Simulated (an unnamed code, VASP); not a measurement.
# BiTeI: VASP beside the unnamed code, part 2 of 3

Aim: how closely do two programs agree when they are given the same cell, functional and k mesh? The cell is taken from a series of VASP runs on this material, whose earlier steps may have relaxed, scaled or displaced it; both programs get it as it stands.

VASP 6.6.1 and the unnamed code.

So far: Set-up; the unnamed code: zone-centre phonons, LDA.

In doubt: the program warns that the response may not be converged on this k-mesh, which bears on dielectric and field responses.

**3. VASP: zone-centre phonons, LDA**

Level of this step: LDA; plane waves and PAW (Bi_d, I, Te) (VASP).

The same cell, functional (in two slightly different forms) and mesh now go to VASP, with its own data sets and cutoff.

Lines of VASP's logs that name or quote its potential files are left out.

Contents of INCAR:

```
SYSTEM = BiTeI
PREC = Accurate
ENCUT = 450
EDIFF = 1E-08
NELM = 100
ISMEAR = 0
SIGMA = 0.03
LREAL = .FALSE.
ALGO = Normal
GGA = CA
NBANDS = 20
LORBIT = 11
LWAVE = .FALSE.
LCHARG = .FALSE.
KPAR = 2
IBRION = 8
LEPSILON = .TRUE.
ISIF = 2
```

Contents of POSCAR:

```
BiTeI
1.0
    4.3956872641      0.0000000000      0.0000000000
   -2.1978436321      3.8067768378      0.0000000000
    0.0000000000      0.0000000000      7.2227183500
Bi I Te
1 1 1
Direct
    0.0000000000      0.0000000000      0.9230203955
    0.3333333333      0.6666666667      0.2045117012
    0.6666666667      0.3333333333      0.6917678933
```

Contents of KPOINTS:

```
Automatic mesh
0
Gamma
8 8 4
0 0 0
```

Potentials, in the order of the species: Bi_d, I and Te (LDA family, release 64).

Run with:

```bash
$ mpirun -np 2 vasp_std
```

Log:

```text
[banner, memory and clock lines left out]
running    2 mpi-ranks, on    1 nodes
 distrk:  each k-point on    1 cores,    2 groups
 distr:  one band on    1 cores,    1 groups

 POSCAR found type information on POSCAR BiI Te
 POSCAR found :  3 types and       3 ions
 LDA part: xc-table for (Slater(with rela. corr.)+CA(PZ))
 , standard interpolation
 POSCAR, INCAR and KPOINTS ok, starting setup
 FFT: planning ... GRIDC
 FFT: planning ... GRID_SOFT
 FFT: planning ... GRID
 WAVECAR not read
 entering main loop
       N       E                     dE             d eps       ncg     rms          rms(c)
DAV:   1     0.204105428866E+03    0.20411E+03   -0.10906E+04  1400   0.118E+03
DAV:   2     0.684003552537E+01   -0.19727E+03   -0.19076E+03  1596   0.290E+02
DAV:   3    -0.109392888118E+02   -0.17779E+02   -0.17571E+02  1740   0.976E+01
DAV:   4    -0.115048392888E+02   -0.56555E+00   -0.56509E+00  1852   0.197E+01
DAV:   5    -0.115183311796E+02   -0.13492E-01   -0.13491E-01  1876   0.265E+00    0.475E+00
DAV:   6    -0.113060235311E+02    0.21231E+00   -0.71738E-01  1880   0.472E+00    0.347E+00
DAV:   7    -0.112972133374E+02    0.88102E-02   -0.12056E-01  1644   0.159E+00    0.132E+00
DAV:   8    -0.112959625282E+02    0.12508E-02   -0.10961E-02  1632   0.711E-01    0.388E-01
DAV:   9    -0.112957647339E+02    0.19779E-03   -0.11670E-03  1636   0.222E-01    0.134E-01
DAV:  10    -0.112957628838E+02    0.18502E-05   -0.14397E-04  1760   0.650E-02    0.356E-02
DAV:  11    -0.112957650927E+02   -0.22090E-05   -0.17381E-05  2072   0.237E-02    0.155E-02
DAV:  12    -0.112957653077E+02   -0.21495E-06   -0.11434E-06  1736   0.648E-03    0.222E-03
DAV:  13    -0.112957653133E+02   -0.56075E-08   -0.14275E-07  1780   0.306E-03    0.946E-04
DAV:  14    -0.112957653175E+02   -0.42205E-08   -0.53475E-08  1612   0.144E-03
   1 F= -.11295765E+02 E0= -.11295765E+02  d E =-.299944E-14
 Linear response reoptimize wavefunctions to high precision
DAV:   1    -0.112957653179E+02   -0.38926E-09   -0.69663E-09  1592   0.487E-04
DAV:   2    -0.112957653180E+02   -0.72760E-10   -0.41251E-10   968   0.151E-04
 Linear response G [H, r] |phi>, progress :
  Direction:   1
       N       E                     dE             d eps       ncg     rms
RMM:   1    -0.748673262498E+02   -0.74867E+02    0.10932E+03  1676   0.232E+02
RMM:   2    -0.115821983272E+03   -0.40955E+02   -0.74760E+01  2488   0.475E+01
RMM:   3    -0.116780992001E+03   -0.95901E+00   -0.86209E+00  2735   0.148E+01
RMM:   4    -0.116824441159E+03   -0.43449E-01   -0.81645E-01  2953   0.553E+00
RMM:   5    -0.116802421809E+03    0.22019E-01   -0.13097E-02  2962   0.176E+00
RMM:   6    -0.116815951636E+03   -0.13530E-01   -0.45538E-02  3021   0.754E-01
RMM:   7    -0.116812248158E+03    0.37035E-02    0.82169E-03  3133   0.332E-01
RMM:   8    -0.116813980857E+03   -0.17327E-02   -0.91082E-03  3194   0.159E-01
RMM:   9    -0.116813549240E+03    0.43162E-03   -0.29048E-03  3220   0.679E-02
RMM:  10    -0.116813567672E+03   -0.18433E-04    0.12553E-03  3203   0.292E-02
RMM:  11    -0.116813475304E+03    0.92369E-04    0.12297E-03  3190   0.141E-02
RMM:  12    -0.116813551741E+03   -0.76438E-04   -0.15510E-05  2981   0.699E-03
RMM:  13    -0.116813545676E+03    0.60653E-05   -0.73376E-05  2844   0.372E-03
RMM:  14    -0.116813549568E+03   -0.38920E-05   -0.81406E-06  2741   0.261E-03
RMM:  15    -0.116813548740E+03    0.82757E-06    0.46407E-05  2614   0.204E-03
RMM:  16    -0.116813548451E+03    0.28901E-06    0.31250E-05  2562   0.178E-03
RMM:  17    -0.116813550307E+03   -0.18554E-05    0.60388E-05  2452   0.164E-03
RMM:  18    -0.116813548271E+03    0.20357E-05    0.32007E-05  2353   0.157E-03
RMM:  19    -0.116813548465E+03   -0.19379E-06    0.14756E-05  2267   0.153E-03
RMM:  20    -0.116813547854E+03    0.61037E-06    0.60508E-05  2234   0.152E-03
 Linear response G [H, r] |phi>, progress :
  Direction:   2
       N       E                     dE             d eps       ncg     rms
RMM:   1    -0.752831325636E+02   -0.75283E+02    0.10795E+03  1670   0.231E+02
RMM:   2    -0.114504639912E+03   -0.39222E+02   -0.65643E+01  2471   0.476E+01
RMM:   3    -0.116420716198E+03   -0.19161E+01   -0.97648E+00  2699   0.148E+01
RMM:   4    -0.116320056997E+03    0.10066E+00   -0.94333E-01  2938   0.564E+00
RMM:   5    -0.116311885385E+03    0.81716E-02   -0.24750E-01  2969   0.175E+00
RMM:   6    -0.116293925614E+03    0.17960E-01    0.27843E-02  3038   0.732E-01
RMM:   7    -0.116298281407E+03   -0.43558E-02   -0.10396E-03  3120   0.319E-01
RMM:   8    -0.116298815406E+03   -0.53400E-03   -0.21647E-03  3151   0.158E-01
RMM:   9    -0.116298520254E+03    0.29515E-03    0.21558E-03  3232   0.710E-02
RMM:  10    -0.116298675997E+03   -0.15574E-03   -0.20086E-05  3248   0.326E-02
RMM:  11    -0.116298646210E+03    0.29787E-04   -0.60923E-05  3168   0.162E-02
RMM:  12    -0.116298635114E+03    0.11096E-04    0.17448E-04  2994   0.867E-03
[...]
RMM:  15    -0.197155687480E+01    0.60329E-06    0.16482E-06  1429   0.144E-04    0.116E-05
RMM:  16    -0.197155665907E+01    0.21572E-06   -0.44870E-07  1209   0.105E-04    0.458E-06
 change of polarisation eV/A/(eV/A) component  3 :     0.434    -0.418     3.684
 dielectric tensor                  component  3 :     0.650    -0.626     6.515
 Linear response DOF=           6
 Linear response progress:
[...]
RMM:  12    -0.355830268629E+00   -0.14847E-07   -0.34455E-08  2865   0.205E-04    0.172E-05
RMM:  13    -0.355830202301E+00    0.66328E-07    0.53151E-10  2982   0.114E-04    0.110E-05
RMM:  14    -0.355830199730E+00    0.25708E-08    0.20084E-08  2888   0.629E-05    0.498E-06
 first order change of Fermi-energy   0.82217E-01
 force on displaced ion       1 direction 3 :  -0.000   0.000  -8.279
 Born effective charge ion    1 direction 3 :   0.000   0.000   1.261
 Linear response progress:
  Degree of freedom:   3/  6
       N       E                     dE             d eps       ncg     rms          rms(c)
RMM:   1    -0.819008594782E-01   -0.81901E-01    0.59050E-02 12060   0.104E+00
RMM:   2    -0.814724623565E-01    0.42840E-03   -0.22344E-03  8865   0.254E-01    0.414E-02
RMM:   3    -0.815728268051E-01   -0.10036E-03   -0.31893E-04 10507   0.108E-01    0.340E-02
RMM:   4    -0.816060753264E-01   -0.33249E-04   -0.58140E-05 10855   0.369E-02    0.234E-02
RMM:   5    -0.816346194735E-01   -0.28544E-04   -0.60727E-06 10615   0.122E-02    0.106E-02
RMM:   6    -0.816575161292E-01   -0.22897E-04   -0.79188E-07 10415   0.569E-03    0.170E-03
RMM:   7    -0.816587252679E-01   -0.12091E-05    0.68166E-07 10563   0.182E-03    0.443E-04
RMM:   8    -0.816597633007E-01   -0.10380E-05   -0.21372E-06 11120   0.723E-04    0.175E-04
RMM:   9    -0.816599662848E-01   -0.20298E-06   -0.87270E-07 11167   0.290E-04    0.945E-05
RMM:  10    -0.816599243906E-01    0.41894E-07    0.66709E-07 10649   0.120E-04    0.415E-05
RMM:  11    -0.816597899976E-01    0.13439E-06    0.15370E-07 11380   0.519E-05    0.524E-06
RMM:  12    -0.816598003612E-01   -0.10364E-07    0.39433E-08 11084   0.217E-05    0.400E-06
RMM:  13    -0.816597972835E-01    0.30777E-08    0.21191E-08  9082   0.133E-05    0.840E-07
 first order change of Fermi-energy   0.27243E-04
 force on displaced ion       2 direction 1 :  -1.535  -0.000   0.000
 Born effective charge ion    2 direction 1 :  -2.788   0.000   0.000
 Linear response progress:
  Degree of freedom:   4/  6
       N       E                     dE             d eps       ncg     rms          rms(c)
RMM:   1    -0.994621437092E-01   -0.99462E-01    0.68472E-02  3137   0.106E+00
RMM:   2    -0.991226753058E-01    0.33947E-03   -0.24117E-03  2520   0.249E-01    0.593E-02
RMM:   3    -0.990588051611E-01    0.63870E-04   -0.41990E-04  2801   0.119E-01    0.590E-02
RMM:   4    -0.990651628424E-01   -0.63577E-05   -0.45740E-05  2600   0.366E-02    0.339E-02
RMM:   5    -0.990656372978E-01   -0.47446E-06   -0.15415E-05  2773   0.204E-02    0.782E-03
RMM:   6    -0.990581447430E-01    0.74926E-05   -0.10048E-06  2735   0.538E-03    0.471E-03
RMM:   7    -0.990491991171E-01    0.89456E-05   -0.13303E-07  2601   0.215E-03    0.122E-03
RMM:   8    -0.990508848960E-01   -0.16858E-05   -0.93887E-08  2605   0.799E-04    0.275E-04
RMM:   9    -0.990511265986E-01   -0.24170E-06    0.51006E-07  2658   0.380E-04    0.790E-05
RMM:  10    -0.990511543147E-01   -0.27716E-07    0.99648E-08  3027   0.166E-04    0.434E-05
RMM:  11    -0.990510821089E-01    0.72206E-07   -0.73161E-08  2782   0.706E-05    0.208E-05
RMM:  12    -0.990510911196E-01   -0.90106E-08   -0.10561E-07  2863   0.312E-05    0.657E-06
RMM:  13    -0.990510944056E-01   -0.32860E-08   -0.26634E-08  2887   0.182E-05    0.195E-06
 first order change of Fermi-energy   0.75235E+00
 force on displaced ion       2 direction 3 :  -0.000   0.000  -3.209
 Born effective charge ion    2 direction 3 :   0.000  -0.000  -1.169
 Linear response progress:
  Degree of freedom:   5/  6
       N       E                     dE             d eps       ncg     rms          rms(c)
RMM:   1    -0.485138289798E-01   -0.48514E-01    0.36654E-02 12037   0.913E-01
RMM:   2    -0.477677458583E-01    0.74608E-03   -0.18472E-03  8906   0.235E-01    0.513E-02
RMM:   3    -0.478118073318E-01   -0.44061E-04   -0.25201E-04 10644   0.905E-02    0.434E-02
RMM:   4    -0.478385682437E-01   -0.26761E-04   -0.24176E-05 10864   0.332E-02    0.182E-02
RMM:   5    -0.478631596507E-01   -0.24591E-04   -0.59938E-06 10852   0.156E-02    0.278E-03
RMM:   6    -0.478590599010E-01    0.40997E-05   -0.34169E-07 10441   0.439E-03    0.951E-04
RMM:   7    -0.478577246683E-01    0.13352E-05    0.37632E-07 11196   0.153E-03    0.521E-04
RMM:   8    -0.478570157655E-01    0.70890E-06   -0.20100E-07 10568   0.582E-04    0.731E-05
RMM:   9    -0.478571898141E-01   -0.17405E-06   -0.55780E-08 11224   0.253E-04    0.450E-05
RMM:  10    -0.478572176470E-01   -0.27833E-07    0.12649E-07 11507   0.957E-05    0.851E-06
RMM:  11    -0.478572099292E-01    0.77179E-08    0.40842E-09 11184   0.358E-05    0.304E-06
 first order change of Fermi-energy   0.31206E-04
 force on displaced ion       3 direction 1 :  -3.780  -0.000  -0.000
 Born effective charge ion    3 direction 1 :  -2.722  -0.000  -0.000
 Linear response progress:
  Degree of freedom:   6/  6
       N       E                     dE             d eps       ncg     rms          rms(c)
RMM:   1    -0.614628962411E-01   -0.61463E-01    0.38572E-02  3167   0.947E-01
RMM:   2    -0.603380795176E-01    0.11248E-02   -0.17092E-03  2420   0.200E-01    0.536E-02
RMM:   3    -0.602027901661E-01    0.13529E-03   -0.23542E-04  2784   0.917E-02    0.596E-02
RMM:   4    -0.601681912572E-01    0.34599E-04   -0.20259E-05  2772   0.268E-02    0.419E-02
RMM:   5    -0.601179028658E-01    0.50288E-04   -0.27975E-05  2572   0.250E-02    0.908E-03
RMM:   6    -0.601189562081E-01   -0.10533E-05   -0.13265E-06  2445   0.813E-03    0.635E-03
RMM:   7    -0.601141761223E-01    0.47801E-05   -0.29210E-07  2707   0.409E-03    0.242E-03
RMM:   8    -0.601150483198E-01   -0.87220E-06    0.18640E-07  2601   0.179E-03    0.434E-04
RMM:   9    -0.601148001954E-01    0.24812E-06   -0.14377E-07  2844   0.759E-04    0.327E-04
RMM:  10    -0.601148789371E-01   -0.78742E-07   -0.21376E-07  2975   0.280E-04    0.108E-04
RMM:  11    -0.601149379087E-01   -0.58972E-07   -0.15908E-07  2794   0.105E-04    0.341E-05
RMM:  12    -0.601149504590E-01   -0.12550E-07   -0.23157E-08  2945   0.398E-05    0.804E-06
RMM:  13    -0.601149612775E-01   -0.10819E-07    0.32048E-09  2843   0.201E-05    0.442E-06
RMM:  14    -0.601149711865E-01   -0.99089E-08    0.16282E-08  2628   0.143E-05    0.117E-06
 first order change of Fermi-energy  -0.83448E+00
 force on displaced ion       3 direction 3 :   0.000   0.000  -5.754
 Born effective charge ion    3 direction 3 :   0.000   0.000  -0.091
 Born effective charges drift removed
 Linear response finished
```

Hardware: 2 MPI ranks of Intel Xeon Platinum 8488C (Sapphire Rapids), shared host.

(Continued in part 3 of 3.)

[Lines on the potential files, build, host, timing and source positions are cut from VASP's logs without a mark.]

[Logs are printed without paths, hosts, clocks, repeated set-up lines and the standing remarks that a program may print on its own settings, such as how far it seeks lower states.]

[Hosts, paths, dates, database ids (printed as entryN), source tags and the programs' standing remarks are cut or masked in the printed files.]
